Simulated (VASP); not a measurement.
# Ga12HO18 (a cell with a defect) in VASP: single point with PBE0

Aim: the single point of Ga12HO18 (a cell with a defect) with PBE0.

Everything below comes from runs of VASP 6.6.1. Logs are shortened: lines on timing, memory, paths and dates and some standing lists are left out, and cuts for length are marked.

## (1) The cell of the first run

The cell holds a defect, 31 atoms: a = 9.250 Å, b = 5.877 Å, c = 6.416 Å, α = 103.29°, β = 103.90°, γ = 90.00°.

## (2) Single point, PBE0

POSCAR

```
Ga12HO18
1.0
    0.0000000000      9.2496621786      0.0000000000
   -1.3977182419      0.0000000000      5.7085775531
    6.2279771498     -1.5416103631      0.0067278629
Ga O H
12 18 1
Direct
    0.1138363500      0.6858077300      0.6830181200
    0.2194969800      0.3141922700      0.3169818800
    0.3033638300      0.2052623200      0.8201829700
    0.0299695100      0.7947376800      0.1798170300
    0.4471696900      0.6858077300      0.6830181200
    0.5528303100      0.3141922700      0.3169818800
    0.6366971600      0.2052623200      0.8201829700
    0.3567542500      0.8498940400      0.1405254700
    0.7805030200      0.6858077300      0.6830181200
    0.8861636500      0.3141922700      0.3169818800
    0.9700304900      0.2052623200      0.8201829700
    0.6966361700      0.7947376800      0.1798170300
    0.1680000300      0.7433109700      0.0080001600
    0.1653333100      0.2566890300      0.9919998400
    0.2754359000      0.4356700600      0.6526153800
    0.0578974400      0.5643299400      0.3473846200
    0.0544983700      0.1091575800      0.3269902200
    0.2788349600      0.8908424200      0.6730097800
    0.5013333600      0.7433109700      0.0080001600
    0.4986666400      0.2566890300      0.9919998400
    0.6087692300      0.4356700600      0.6526153800
    0.3948693300      0.5336836200      0.3692159600
    0.3878317000      0.1091575800      0.3269902200
    0.6121683000      0.8908424200      0.6730097800
    0.8346666900      0.7433109700      0.0080001600
    0.8319999700      0.2566890300      0.9919998400
    0.9421025600      0.4356700600      0.6526153800
    0.7245641000      0.5643299400      0.3473846200
    0.7211650400      0.1091575800      0.3269902200
    0.9455016300      0.8908424200      0.6730097800
    0.3801990000      0.6547760000      0.2811950000
```

INCAR.step1

```
  PREC = Accurate
  ENCUT = 520
  EDIFF = 1E-5
  ISMEAR = -1
  SIGMA = 0.01
  LREAL = Auto
  LASPH = True
  NELM = 120
  ALGO = Normal
  ISIF = 2
  LWAVE = True
  LCHARG = False
  NBANDS = 154
  GGA = PE
  NELECT = 266.0
  GGA_COMPAT = False
```

INCAR.step2

```
  PREC = Accurate
  ENCUT = 520
  EDIFF = 1E-6
  ISMEAR = -1
  SIGMA = 0.01
  LREAL = Auto
  LASPH = True
  NELM = 120
  ALGO = Normal
  ISIF = 2
  LWAVE = False
  LCHARG = False
  GGA = PE
  LHFCALC = True
  AEXX = 0.25
  PRECFOCK = Fast
  NBANDS = 154
  ISTART = 1
  NELECT = 266.0
  GGA_COMPAT = False
```

KPOINTS

```
Automatic mesh
0
Gamma
  1 1 1
  0.25 0.25 0.25
```

Potentials or basis: VASP PAW PBE potentials, release 64 (Ga_d, O, H).

The run is started by

```bash
cat potpaw_PBE.64/Ga_d/POTCAR potpaw_PBE.64/O/POTCAR potpaw_PBE.64/H/POTCAR > POTCAR
cp INCAR.step1 INCAR
mpirun -np 1 vasp_std > vasp.out
cp INCAR.step2 INCAR
mpirun -np 1 vasp_std > vasp.out
```

OUTCAR:

```text
PREC = Accurate
   ENCUT = 520
   EDIFF = 1E-6
   ISMEAR = -1
   LREAL = Auto
   LASPH = True
   NELM = 120
   ISIF = 2
   GGA = PE
   LHFCALC = True
   AEXX = 0.25
   PRECFOCK = Fast
   ISTART = 1
   NELECT = 266.0

 ion  position               nearest neighbor table
   1  0.114  0.686  0.683-  30 1.97  18 1.97  13 1.97  16 2.04  27 2.11  15 2.11
   2  0.219  0.314  0.317-  23 1.97  17 1.97  14 1.97  22 1.99  15 2.04  16 2.11
   3  0.303  0.205  0.820-  18 1.86  14 1.86  20 1.86  15 1.90
   4  0.030  0.795  0.180-  17 1.86  13 1.86  25 1.86  16 1.90
   5  0.447  0.686  0.683-  22 1.95  24 1.97  18 1.97  19 1.97  21 2.11  15 2.11
   6  0.553  0.314  0.317-  23 1.97  29 1.97  20 1.97  22 1.99  21 2.04  28 2.11
   7  0.637  0.205  0.820-  24 1.86  20 1.86  26 1.86  21 1.90
   8  0.357  0.850  0.141-  31 1.60  23 1.68  19 1.79  13 1.79
   9  0.781  0.686  0.683-  24 1.97  30 1.97  25 1.97  28 2.04  27 2.11  21 2.11
  10  0.886  0.314  0.317-  17 1.97  29 1.97  26 1.97  27 2.04  16 2.11  28 2.11
  11  0.970  0.205  0.820-  30 1.86  26 1.86  14 1.86  27 1.90
  12  0.697  0.795  0.180-  29 1.86  25 1.86  19 1.86  28 1.90
  13  0.168  0.743  0.008-   8 1.79   4 1.86   1 1.97
  14  0.165  0.257  0.992-   3 1.86  11 1.86   2 1.97
  15  0.275  0.436  0.653-   3 1.90   2 2.04   5 2.11   1 2.11
  16  0.058  0.564  0.347-   4 1.90   1 2.04   2 2.11  10 2.11
  17  0.054  0.109  0.327-   4 1.86  10 1.97   2 1.97
  18  0.279  0.891  0.673-   3 1.86   1 1.97   5 1.97
  19  0.501  0.743  0.008-   8 1.79  12 1.86   5 1.97
  20  0.499  0.257  0.992-   7 1.86   3 1.86   6 1.97
  21  0.609  0.436  0.653-   7 1.90   6 2.04   5 2.11   9 2.11
  22  0.395  0.534  0.369-  31 1.00   5 1.95   6 1.99   2 1.99
  23  0.388  0.109  0.327-   8 1.68   2 1.97   6 1.97
  24  0.612  0.891  0.673-   7 1.86   9 1.97   5 1.97
  25  0.835  0.743  0.008-  12 1.86   4 1.86   9 1.97
  26  0.832  0.257  0.992-   7 1.86  11 1.86  10 1.97
  27  0.942  0.436  0.653-  11 1.90  10 2.04   9 2.11   1 2.11
  28  0.725  0.564  0.347-  12 1.90   9 2.04   6 2.11  10 2.11
  29  0.721  0.109  0.327-  12 1.86  10 1.97   6 1.97
  30  0.946  0.891  0.673-  11 1.86   1 1.97   9 1.97
  31  0.380  0.655  0.281-  22 1.00   8 1.60

  LATTYP: Found a triclinic cell.
 ALAT       =     5.8771995001
 B/A-ratio  =     1.6412011400
 C/A-ratio  =     2.7541529841
 COS(alpha) =     0.0064926566
 COS(beta)  =     0.5439765010
 COS(gamma) =     0.7621873503

  Lattice vectors:

 A1 = (   1.3977182419,   0.0000000000,  -5.7085775531)
[... 174 lines left out ...]
   NELECT =     266.0000    total number of electrons
   NUPDOWN=      -1.0000    fix difference up-down
   EMIN   =  10.00;   EMAX   =-10.00  energy-range for DOS
   EFERMI =   0.00;   METHOD = LEGACY
   ISMEAR =    -1;   SIGMA  =   0.01  broadening in eV -4-tet -1-fermi 0-gaus
   EFERMI_NEDOS =   21; number of points for ismear=-14 and -15
   IALGO  =     38    algorithm
   IMIX   =      1    mixing-type and parameters
     AMIX     =   0.40;   BMIX     =  1.00
     AMIX_MAG =   1.60;   BMIX_MAG =  1.00
  volume/ion in A,a.u.               =      10.61        71.61
  Fermi-wavevector in a.u.,A,eV,Ry     =   1.525212  2.882232 31.650840  2.326271
  Thomas-Fermi vector in A             =   2.633413
   LORBIT       =      0    0 simple, 1 ext, 2 COOP (PROOUT), +10 PAW based schemes
   GGA     = PE    functional components
   LHFCALC =     T    Hartree Fock is set to
   PRECFOCK=fast      Normal, Fast or Accurate (Low or Medium for compatibility)
   ENCUT4O =  -1.0   cutoff for four orbital integrals eV
   NKREDX  =     1    reduce k-point grid by
   NKREDY  =     1    reduce k-point grid by
   NKREDZ  =     1    reduce k-point grid by
   AEXX    =    0.2500 exact exchange contribution
   HFSCREEN=    0.0000 screening length (either q_TF or 0.3 A-1)
   HFSCREENC=   0.0000 screening length for correlation (either q_TF or 0.3 A-1)
   ENCUTFOCK=  -1.0 apply spherical cutoff to Coloumb kernel
   IVDW    =     0    specifies the selected vdW correction
   LEPSILON=     F    determine dielectric tensor
   LRPA    =     F    only Hartree local field effects (RPA)
 non-spin polarized calculation
  energy-cutoff  :      520.00
  volume of cell :      328.94
 maximum number of plane-waves:      8866
 NGX is ok and might be reduce to    70
  NGX = 40; NGY = 24; NGZ = 28

 number of electron     265.9999954 magnetization

 Free energy of the ion-electron system (eV)
  ---------------------------------------------------
  ext. energy  EPLUGINS =         0.00000000
  ---------------------------------------------------
  free energy    TOTEN  =      -232.17480676 eV

  energy without entropy =     -232.17480676  energy(sigma->0) =     -232.17480676

 E-fermi :   7.2960     XC(G=0):  -8.9829

 val. band max:        6.9600362052   @ k =   0.2500   0.2500   0.2500
 cond. band min:       8.9012003624   @ k =   0.2500   0.2500   0.2500
 fundamental gap:      1.9411641572
 Fermi energy:         7.2959685587

 k-point     1 :       0.2500    0.2500    0.2500
  band No.  band energies     occupation
      1     -19.2001      2.00000
      2     -17.9610      2.00000
      3     -17.8453      2.00000
      4     -17.6154      2.00000
      5     -17.4721      2.00000
      6     -17.3915      2.00000
[... 137 lines left out ...]
    144      11.9710      0.00000
    145      12.1913      0.00000
 [bands above 145 left out]

------------------------ aborting loop because EDIFF is reached ----------------------------------------

  FORCE on cell =-STRESS in cart. coord.  units (eV):
  Direction    XX          YY          ZZ          XY          YZ          ZX
  --------------------------------------------------------------------------------------
  -------------------------------------------------------------------------------------
  Total       19.1056268      9.6208494     22.4326712      0.0720990      0.7244040     -2.5278302
  in kB       93.0585393     46.8606554    109.2637073      0.3511755      3.5283837    -12.3124033
  external PRESSURE =      83.0609673 kB  Pullay stress =       0.0000000 kB

 VOLUME and BASIS-vectors are now :
 -----------------------------------------------------------------------------
  energy-cutoff  :      520.00
  volume of cell :      328.94
      direct lattice vectors                 reciprocal lattice vectors
     0.000000000  9.249662179  0.000000000     0.026753887  0.108112056  0.006550563
    -1.397718242  0.000000000  5.708577553    -0.000189185  0.000000000  0.175128666
     6.227977150 -1.541610363  0.006727863     0.160523321  0.000000000  0.039303377

 POSITION                                       TOTAL-FORCE (eV/Angst)
 -----------------------------------------------------------------------------------
      3.29526     -0.00000      3.91958        -0.020394     -0.137812     -0.234308
      1.53500      1.54161      1.79572         0.481718     -0.637003     -0.219638
      4.82118      1.54161      1.17727        -0.592300      0.006643      0.602650
      0.00908      0.00000      4.53803         0.128700      0.377359      0.012016
      3.29526      3.08322      3.91958         0.735257      0.273865      0.073838
      1.53500      4.62483      1.79572         0.438848      0.629810     -0.228690
[... 23 lines left out ...]
      2.94634      7.70805      5.08997         0.100182     -0.162654      0.145558
      0.83608      3.08322      3.73973        -0.349650      0.015266      0.412639
 -----------------------------------------------------------------------------------
    total drift:                                0.003520     -0.002411      0.003893

  FREE ENERGIE OF THE ION-ELECTRON SYSTEM (eV)
  ---------------------------------------------------
  free  energy   TOTEN  =      -232.1748067648 eV

  energy  without entropy=     -232.1748067648  energy(sigma->0) =     -232.17480676
```

OSZICAR.step1:

```text
N       E                     dE             d eps       ncg     rms          rms(c)
DAV:   1     0.530429447283E+04    0.53043E+04   -0.10133E+05   340   0.314E+03
DAV:   2     0.130605775940E+04   -0.39982E+04   -0.37327E+04   308   0.979E+02
DAV:   3    -0.193661718836E+02   -0.13254E+04   -0.12665E+04   396   0.350E+02
DAV:   4    -0.183799953822E+03   -0.16443E+03   -0.16082E+03   352   0.133E+02
DAV:   5    -0.199943324436E+03   -0.16143E+02   -0.16036E+02   464   0.420E+01    0.312E+01
DAV:   6    -0.170358414120E+03    0.29585E+02   -0.12333E+02   536   0.691E+01    0.859E+00
DAV:   7    -0.171247580873E+03   -0.88917E+00   -0.13840E+01   360   0.138E+01    0.610E+00
DAV:   8    -0.171215973802E+03    0.31607E-01   -0.27884E+00   440   0.202E+01    0.196E+00
DAV:   9    -0.171127372731E+03    0.88601E-01   -0.50020E-01   424   0.886E+00    0.107E+00
DAV:  10    -0.171122485159E+03    0.48876E-02   -0.24762E-01   448   0.260E+00    0.367E-01
DAV:  11    -0.171124197035E+03   -0.17119E-02   -0.42716E-02   480   0.155E+00    0.230E-01
DAV:  12    -0.171125665454E+03   -0.14684E-02   -0.12347E-02   448   0.957E-01    0.182E-01
DAV:  13    -0.171126306232E+03   -0.64078E-03   -0.99942E-03   392   0.612E-01    0.504E-02
DAV:  14    -0.171126472933E+03   -0.16670E-03   -0.22293E-03   392   0.375E-01    0.347E-02
DAV:  15    -0.171126473258E+03   -0.32521E-06   -0.33768E-04   440   0.225E-01    0.173E-02
DAV:  16    -0.171126479126E+03   -0.58674E-05   -0.18382E-04   456   0.791E-02    0.101E-02
DAV:  17    -0.171126478195E+03    0.93108E-06   -0.18624E-05   208   0.625E-02
   1 F= -.17112648E+03 E0= -.17112648E+03  d E =-.735796E-14
```

It took 21 min on 1 thread of AMD EPYC 7R43 (Zen 3), shared host; peak memory 0.43 GiB.

What came out:

* Free energy: -232.1748 eV
* Largest force: 4.014 eV/Å

Forces on the atoms (eV/Å):
```
Ga  -0.020 -0.138 -0.234
Ga   0.482 -0.637 -0.220
Ga  -0.592  0.007  0.603
Ga   0.129  0.377  0.012
Ga   0.735  0.274  0.074
Ga   0.439  0.630 -0.229
Ga  -0.271  0.038 -0.008
Ga  -0.898 -0.075 -1.530
Ga  -0.024 -0.134 -0.042
Ga   0.131  0.001  0.016
Ga  -0.135 -0.008 -0.026
Ga   0.082 -0.400 -0.009
O   -1.989 -1.880 -0.213
O    0.083 -0.021 -0.204
O    0.425 -0.452 -0.268
O   -0.019 -0.126 -0.060
O   -0.239 -0.221  0.129
O    0.543 -0.022  0.115
O   -1.875  1.893 -0.222
O    0.138 -0.053 -0.176
O    0.547  0.607 -0.258
O    1.698 -0.021 -1.726
O    0.803  0.005  3.933
O    0.250  0.244  0.090
O    0.022  0.058  0.070
O    0.022  0.033 -0.081
O    0.028 -0.167 -0.162
O    0.000  0.152 -0.073
O   -0.243  0.182  0.143
O    0.100 -0.163  0.146
H   -0.350  0.015  0.413
```

Caveat: the k points lie up to 1.10 Å⁻¹ apart; the cell carries a net charge on a neutralising background, which shifts energy and pressure; the cell is charged against a uniform background, so pressure and absolute levels hang on convention; the PAW data sets were made with another functional, which shifts forces and pressure a little.
